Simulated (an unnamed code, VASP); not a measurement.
# MoRu7 (Ru0.84Mo0.16, hexagonal close-packed): VASP beside the unnamed code, part 2 of 2

Aim: how closely do two programs agree when they are given the same cell, functional and k mesh? The cell is invented: As first built, before any earlier steps moved the atoms or strained the cell (in the runner's words): 2x2x1 conventional cells of the Ru type (8 atoms: 1 Mo, 7 Ru); Ru/Mo share their sites, the best of 600 random draws by like-pair counts in two shells; start lattice of Ru; atoms moved at random by 0.02 A. It may not be a known or stable phase. The two relaxations start from unlike cells of this crystal (the structure described is the unnamed code's start), so only their ends are compared.

VASP 6.6.1 and the unnamed code.

So far: The structure; VASP: relaxation of cell and atoms, LDA.

**3. The unnamed code: relaxation of cell and atoms, LDA**

Level of this step: the unnamed code beside VASP: Kohn-Sham DFT, plane waves, LDA (unnamed code).

The unnamed code runs on its default PAW (the set named soft_2) files.

Its own start cell and the same functional (in two slightly different forms), mesh and smearing now go to the unnamed code, which takes its cutoff from its data sets.

input.yaml

```yaml
crystal:
  lattice:
    - [5.4116, 0.0, 0.0]
    - [-2.7058, 4.68658, 0.0]
    - [0.0, 0.0, 4.2819]
  atoms:
    - { symbol: Mo, position: [0.16741, 0.83118, 0.25383] }
    - { symbol: Ru, position: [0.16879, 0.3315, 0.25295] }
    - { symbol: Ru, position: [0.33551, 0.1682, 0.74419] }
    - { symbol: Ru, position: [0.33945, 0.66945, 0.7499] }
    - { symbol: Ru, position: [0.66869, 0.33478, 0.2486] }
    - { symbol: Ru, position: [0.83141, 0.1671, 0.74724] }
    - { symbol: Ru, position: [0.66242, 0.82839, 0.24873] }
    - { symbol: Ru, position: [0.83752, 0.66759, 0.75023] }
kpoints:
  mp_grid: { grid: [5, 5, 6] }
hamiltonian:
  xc: lda
scf:
  occupations: { method: methfessel_paxton, width: 0.15 }
output:
  forces: true
  stress: true
relax:
  f_tol: 0.02
  max_steps: 45
  cell: { stress_tol: 0.1 }
```

On the command line:

```sh
$ dft run input.yaml --threads 8 --pin off --max-ram 15360MiB --backend cpu --events-out ev --progress --plain --runs-dir out
```

Numbers of over 12 decimals in the logs are rounded to 6 here.

Log:

```text
The last accepted step is kept in <dir> (removed where the run ends without a failure and the disk answers)
Engine: dft, x86_64-unknown-linux-gnu
Pseudopotentials: kind: paw
Pseudopotential: Mo, paw, valence charge 14, recommended cutoff 420 eV (normal), Mo.paw
Pseudopotential: Ru, paw, valence charge 16, recommended cutoff 420 eV (normal), Ru.paw
Functional definition: SPW92
  exchange = slater_x
  correlation = pw_c
Crystal: 8 atoms, lattice volume = 108.597 Å³
Basis set: ecut = 420 eV, 2097 PW (Γ)
Bands: 76, of which v1, the nominal top of the filled ones, is band 63 counted from 1 (62 counted from 0)
Symmetry: 1 space group operations
Space group: P1 (ITA 1), of the structure as read, at distance tolerance 4.8e-5 Å
k-points: 76 of 150 (time reversal used)
Non-local potential: Mo, projectors of the file, l = 0: 3, l = 1: 2, l = 2: 2, l = 3: 1
Non-local potential: Ru, projectors of the file, l = 0: 3, l = 1: 2, l = 2: 2, l = 3: 1
PAW form: soft (Blöchl's): semilocal exchange-correlation on the pseudo side does not see the compensation charge
PAW frozen core: Mo, regenerated for the run's functional, and the local potential with it (the file was generated under x = pbe(κ = 0.804, μ = 0.219515), c = pbe(β = 0.066725))
PAW frozen core: Ru, regenerated for the run's functional, and the local potential with it (the file was generated under x = pbe(κ = 0.804, μ = 0.219515), c = pbe(β = 0.066725))
PAW one-centre angular grid: Mo, 590 points (default); XC on 64 Gauss nodes
PAW one-centre angular grid: Ru, 590 points (default); XC on 64 Gauss nodes
Initial density: superposition of atomic densities (neutral atoms: chi_scale 0, normalization atom), corrected by the library's trained network
Initial wavefunctions: pseudopotential atomic-orbital guess
Functional: x = slater, c = lda
SCF iter   1: F=—  HF=-45151.103696 eV  |F-HF|=—  |Δ(HF+E_count)|=         —  Δρ=1.33e-2  dr2=2.12e-1  ethr=1.77e-3  ⟨swp⟩=5.0  Hψ=17675  notcnv=0
preconditioner: auto → Kerker (q_TF=auto, 2.797 Å⁻¹)  [metal: Δε(μ)=0.007 eV  Ē_g=4.945 eV  σ=0.150 eV  W_gap=0.04  n_scr=44 (ndim 8)  ℏωp=28.1 eV  f_vac=0.000  D(μ)=8.54/eV (n_scr^D=94)]
SCF iter   2: F=—  HF=-45151.090351 eV  |F-HF|=—  |Δ(HF+E_count)|=   1.33e-2  S|Δr|=    0.00e0  Δρ=6.74e-3  dr2=5.60e-2  ethr=1.68e-4  ⟨swp⟩=1.0  Hψ=6688  notcnv=0
SCF iter   3: F=—  HF=-45151.085242 eV  |F-HF|=—  |Δ(HF+E_count)|=   5.11e-3  S|Δr|=    0.00e0  Δρ=8.17e-4  dr2=9.64e-4  ethr=4.45e-5  ⟨swp⟩=1.5  Hψ=6039  notcnv=0
SCF iter   4: F=—  HF=-45151.085078 eV  |F-HF|=—  |Δ(HF+E_count)|=   1.64e-4  S|Δr|=    0.00e0  Δρ=1.57e-4  dr2=3.26e-5  ethr=7.65e-7  ⟨swp⟩=2.1  Hψ=9940  notcnv=0
SCF iter   5: F=—  HF=-45151.085072 eV  |F-HF|=—  |Δ(HF+E_count)|=   5.12e-6  S|Δr|=    0.00e0  Δρ=5.11e-5  dr2=4.49e-6  ethr=2.58e-8  ⟨swp⟩=2.0  Hψ=8326  notcnv=0
SCF iter   6: F=-45151.085072 eV  HF=-45151.085072 eV  |F-HF|=4.21e-8  |Δ(HF+E_count)|=   7.31e-7  S|Δr|=    0.00e0  Δρ=9.89e-6  dr2=9.56e-8  ethr=7.94e-11  ⟨swp⟩=3.4  Hψ=23822  notcnv=0
SCF 1 converged in 6 iterations: F = -45151.085072 eV  dr2 = 9.56e-8
  greatest PAW one-centre occupation: 0.999 electrons in one spin orbital (limit 2), on the Mo atom at site 0 (counted from 0), in its partial waves of l = 0
relax step   1: F+E_penalty+E_count = -45151.08507166 eV  Δ(F+E_penalty+E_count) = +0.000e0 eV  max|allowed force component| = 7.910e-1 eV/Å  Δτ_max = 0.0000 Å  P = -6.580 GPa  Ω = 108.597 Å³  (6 SCF iters, dr2 threshold 1.00e-7 eV, accepted)
[...]
relax step   2: F+E_penalty+E_count = -45151.10429922 eV  Δ(F+E_penalty+E_count) = -1.923e-2 eV  max|allowed force component| = 2.070e-1 eV/Å  Δτ_max = 0.0586 Å  P = +10.007 GPa  Ω = 103.704 Å³  energy of the carried Pulay correction = +8.139e-4 eV  (6 SCF iters, dr2 threshold 8.00e-7 eV, accepted)
[...]
relax step   3: F+E_penalty+E_count = -45151.18907386 eV  Δ(F+E_penalty+E_count) = -8.477e-2 eV  max|allowed force component| = 1.197e-1 eV/Å  Δτ_max = 0.0142 Å  P = +0.055 GPa  Ω = 106.462 Å³  energy of the carried Pulay correction = +3.507e-4 eV  (5 SCF iters, dr2 threshold 8.00e-7 eV, accepted)
[...]
relax step   4: F+E_penalty+E_count = -45151.19199774 eV  Δ(F+E_penalty+E_count) = -2.924e-3 eV  max|allowed force component| = 2.096e-2 eV/Å  Δτ_max = 0.0089 Å  P = -0.026 GPa  Ω = 106.503 Å³  energy of the carried Pulay correction = +3.438e-4 eV  (5 SCF iters, dr2 threshold 8.00e-7 eV, accepted)
[...]
relax step   5: F+E_penalty+E_count = -45151.19208517 eV  Δ(F+E_penalty+E_count) = -8.743e-5 eV  max|allowed force component| = 6.257e-4 eV/Å  Δτ_max = 0.0013 Å  P = -0.006 GPa  Ω = 106.491 Å³  energy of the carried Pulay correction = +3.458e-4 eV  (4 SCF iters, dr2 threshold 6.76e-8 eV, accepted)
[...]
relax step   6: F+E_penalty+E_count = -45151.19178841 eV  Δ(F+E_penalty+E_count) = +2.968e-4 eV  max|allowed force component| = 6.018e-4 eV/Å  Δτ_max = 0.0000 Å  P = -0.009 GPa  Ω = 106.491 Å³  stress off target by 4.97e-2 GPa  SCF on the basis re-selected at this cell (its energy is not comparable with the rows above)  (4 SCF iters)
basis re-selected at this cell: Δ(F+E_penalty+E_count) = +2.968e-4 eV, ΔP = -0.003 GPa vs the last step (what re-selecting the basis moved, of the pressure what is left beyond the Pulay correction that the steps carried, after the strain that the cell walked since its last selection, with what the two solves' SCF thresholds leave and, on support functions, any second-order correction that the steps lacked; it is no measure of the basis error at this ecutwfc). The dense FFT grid was sized anew with the basis: this SCF ran on 36×36×30 points, the steps before it on 40×40×30, so part of this shift can come from that change (see relax.cell in the input reference). [rest of the remark cut]
SCF converged after 4 iterations
Stability not checked: this state was not tested for a lower state beside it, because cold or Methfessel-Paxton smearing, or corrected tetrahedra, fill the levels in a way that the test cannot read (fill_not_monotonic; see scf.lower_state_search)
Free energy (F): -45151.191788 eV
Harris-Foulkes:  -45151.191788 eV  (|F-HF|=7.28e-11)
Internal energy: -45151.179908 eV  (E = F + TS)
E sigma→0 (E₀):  -45151.188818 eV
Entropy (-TS):   -0.011881 eV (-1.485 meV/atom)
Fermi energy:    23.812230 eV
Step filling:    the computed levels leave a gap of 0.0000 eV = 0.0 smearing widths at the electron count; against every level under it full and every level over it empty, smearing changes F+E_penalty+E_count by -5.787 meV and its σ→0 estimate by -2.817 meV
--- Per-component energies (eV) ---
  E_band       = -341.973334
  E_kinetic    = 4055.116559
  E_local      = -9418.316122  (includes V_loc(G=0)·N_el)
  E_nonlocal   = 2586.743482
  E_hartree    = 3031.980102
  E_xc         = -1514.693392
  E_vxc        = -1908.211714  (∫ρ·V_xc dr)
  E_paw        = -26479.179730  (= ΣΔE_a)
  E_vpaw       = -1721.264212  (= ΣTr[D̂ρ^β])
  E_aug_tail   = -0.001711  (compensation charges beyond the density's cutoff)
  E_ewald      = -17417.303706
  E_core_change = 4.474611  (= ΣΔE_core)
  E_smearing   = -0.011881  (= −TS)
  E_closure    = -0.000000  (closes the sum)
  Σ components = -45151.191788   (vs F -45151.191788, Δ=0.00e0)
--- Forces (eV/Å), atoms counted from 1 ---
  atom   1  Mo    -0.00008489    -0.00005746     0.00006031
  atom   2  Ru     0.00014586     0.00000712     0.00009499
  atom   3  Ru    -0.00015370     0.00060174    -0.00005161
  atom   4  Ru     0.00049286    -0.00033944     0.00000537
  atom   5  Ru     0.00005682     0.00010315     0.00007144
  atom   6  Ru     0.00015178     0.00001736    -0.00009932
  atom   7  Ru    -0.00001235    -0.00014808    -0.00009544
  atom   8  Ru    -0.00059757    -0.00018462     0.00001386
  max |Σ_I F_I| component: 1.19e-6 eV/Å
--- Stress (GPa, compression-positive) ---
        0.011938      -0.000312      -0.000417
       -0.000312       0.011965       0.000018
       -0.000417       0.000018      -0.049665
  P = ⅓ Tr σ = -0.0086 GPa (-0.086 kbar)
--- Relaxed structure (5 steps of the walk, 5 accepted, 1 SCFs on fresh bases) ---
  F+E_penalty+E_count = -45151.19178841 eV   max|allowed force component| = 6.018e-4 eV/Å   (the final SCF, on the basis selected at the relaxed cell)
  cell:  # Å, volume = 106.4906 Å³
    - [5.375210, 8.962890576336767e-6, 5.50732581636807e-6]
    - [-2.687597, 4.655067, -3.1851582321752898e-6]
    - [4.357642548064609e-6, -3.94236272035931e-7, 4.255881]
  atoms:
    - { symbol: Mo, position: [0.168069, 0.833108, 0.249458] }
    - { symbol: Ru, position: [0.162489, 0.330320, 0.249457] }
    - { symbol: Ru, position: [0.336766, 0.170503, 0.749459] }
    - { symbol: Ru, position: [0.336766, 0.664410, 0.749458] }
    - { symbol: Ru, position: [0.670852, 0.330318, 0.249458] }
    - { symbol: Ru, position: [0.834730, 0.166440, 0.749460] }
    - { symbol: Ru, position: [0.670856, 0.838684, 0.249461] }
    - { symbol: Ru, position: [0.830672, 0.664407, 0.749458] }
```

The job ended after 34 s (8 threads of Intel Xeon at 2.70GHz, shared host; peak memory 0.94 GiB).

**4. Differences**

Known differences besides the potentials themselves: the two LDA forms differ slightly; the data sets hold 126 valence electrons in the unnamed code (on its default PAW (the set named soft_2) files) and 112 in VASP; the cutoff is 420 eV in the unnamed code and 500 eV in VASP; VASP's log shows a relativistic correction to its local exchange, the unnamed code's none; the unnamed code adds a Pulay correction to the stress that steers its cell, VASP none. Total energies have different zeros and are not compared.

Compared:

```csv
quantity,unnamed code,VASP,difference
volume (Å³),106.49,106.82,-0.30 %
"edge a after relaxation, in the typed setting (Å)",5.375,5.381,-0.10 %
"edge c after relaxation, in the typed setting (Å)",4.256,4.260,-0.10 %
```

**5. Outcome**

```json
{"difference in volume (relaxation of cell and atoms, LDA)": "-0.30 %"}
```

The difference in volume is -0.30 % (relaxation of cell and atoms, LDA), within the 1.2 % picked in this series as the mark of a large difference, as far as the stopping tolerances let one tell. The data sets hold unlike numbers of valence electrons (126 in the unnamed code and 112 in VASP), so part of the differences may come from the potentials. How closely two codes agree says nothing of how well the functional describes the real material.

[Lines on the potential files, build, host, timing and source positions are cut from VASP's logs without a mark.]

[Logs are printed without paths, hosts, clocks, repeated set-up lines and the standing remarks that a program may print on its own settings, such as how far it seeks lower states.]

[Hosts, paths, dates, database ids (printed as entryN), source tags and the programs' standing remarks are cut or masked in the printed files.]

[VASP runs that did not converge can be left out without a line of their own.]
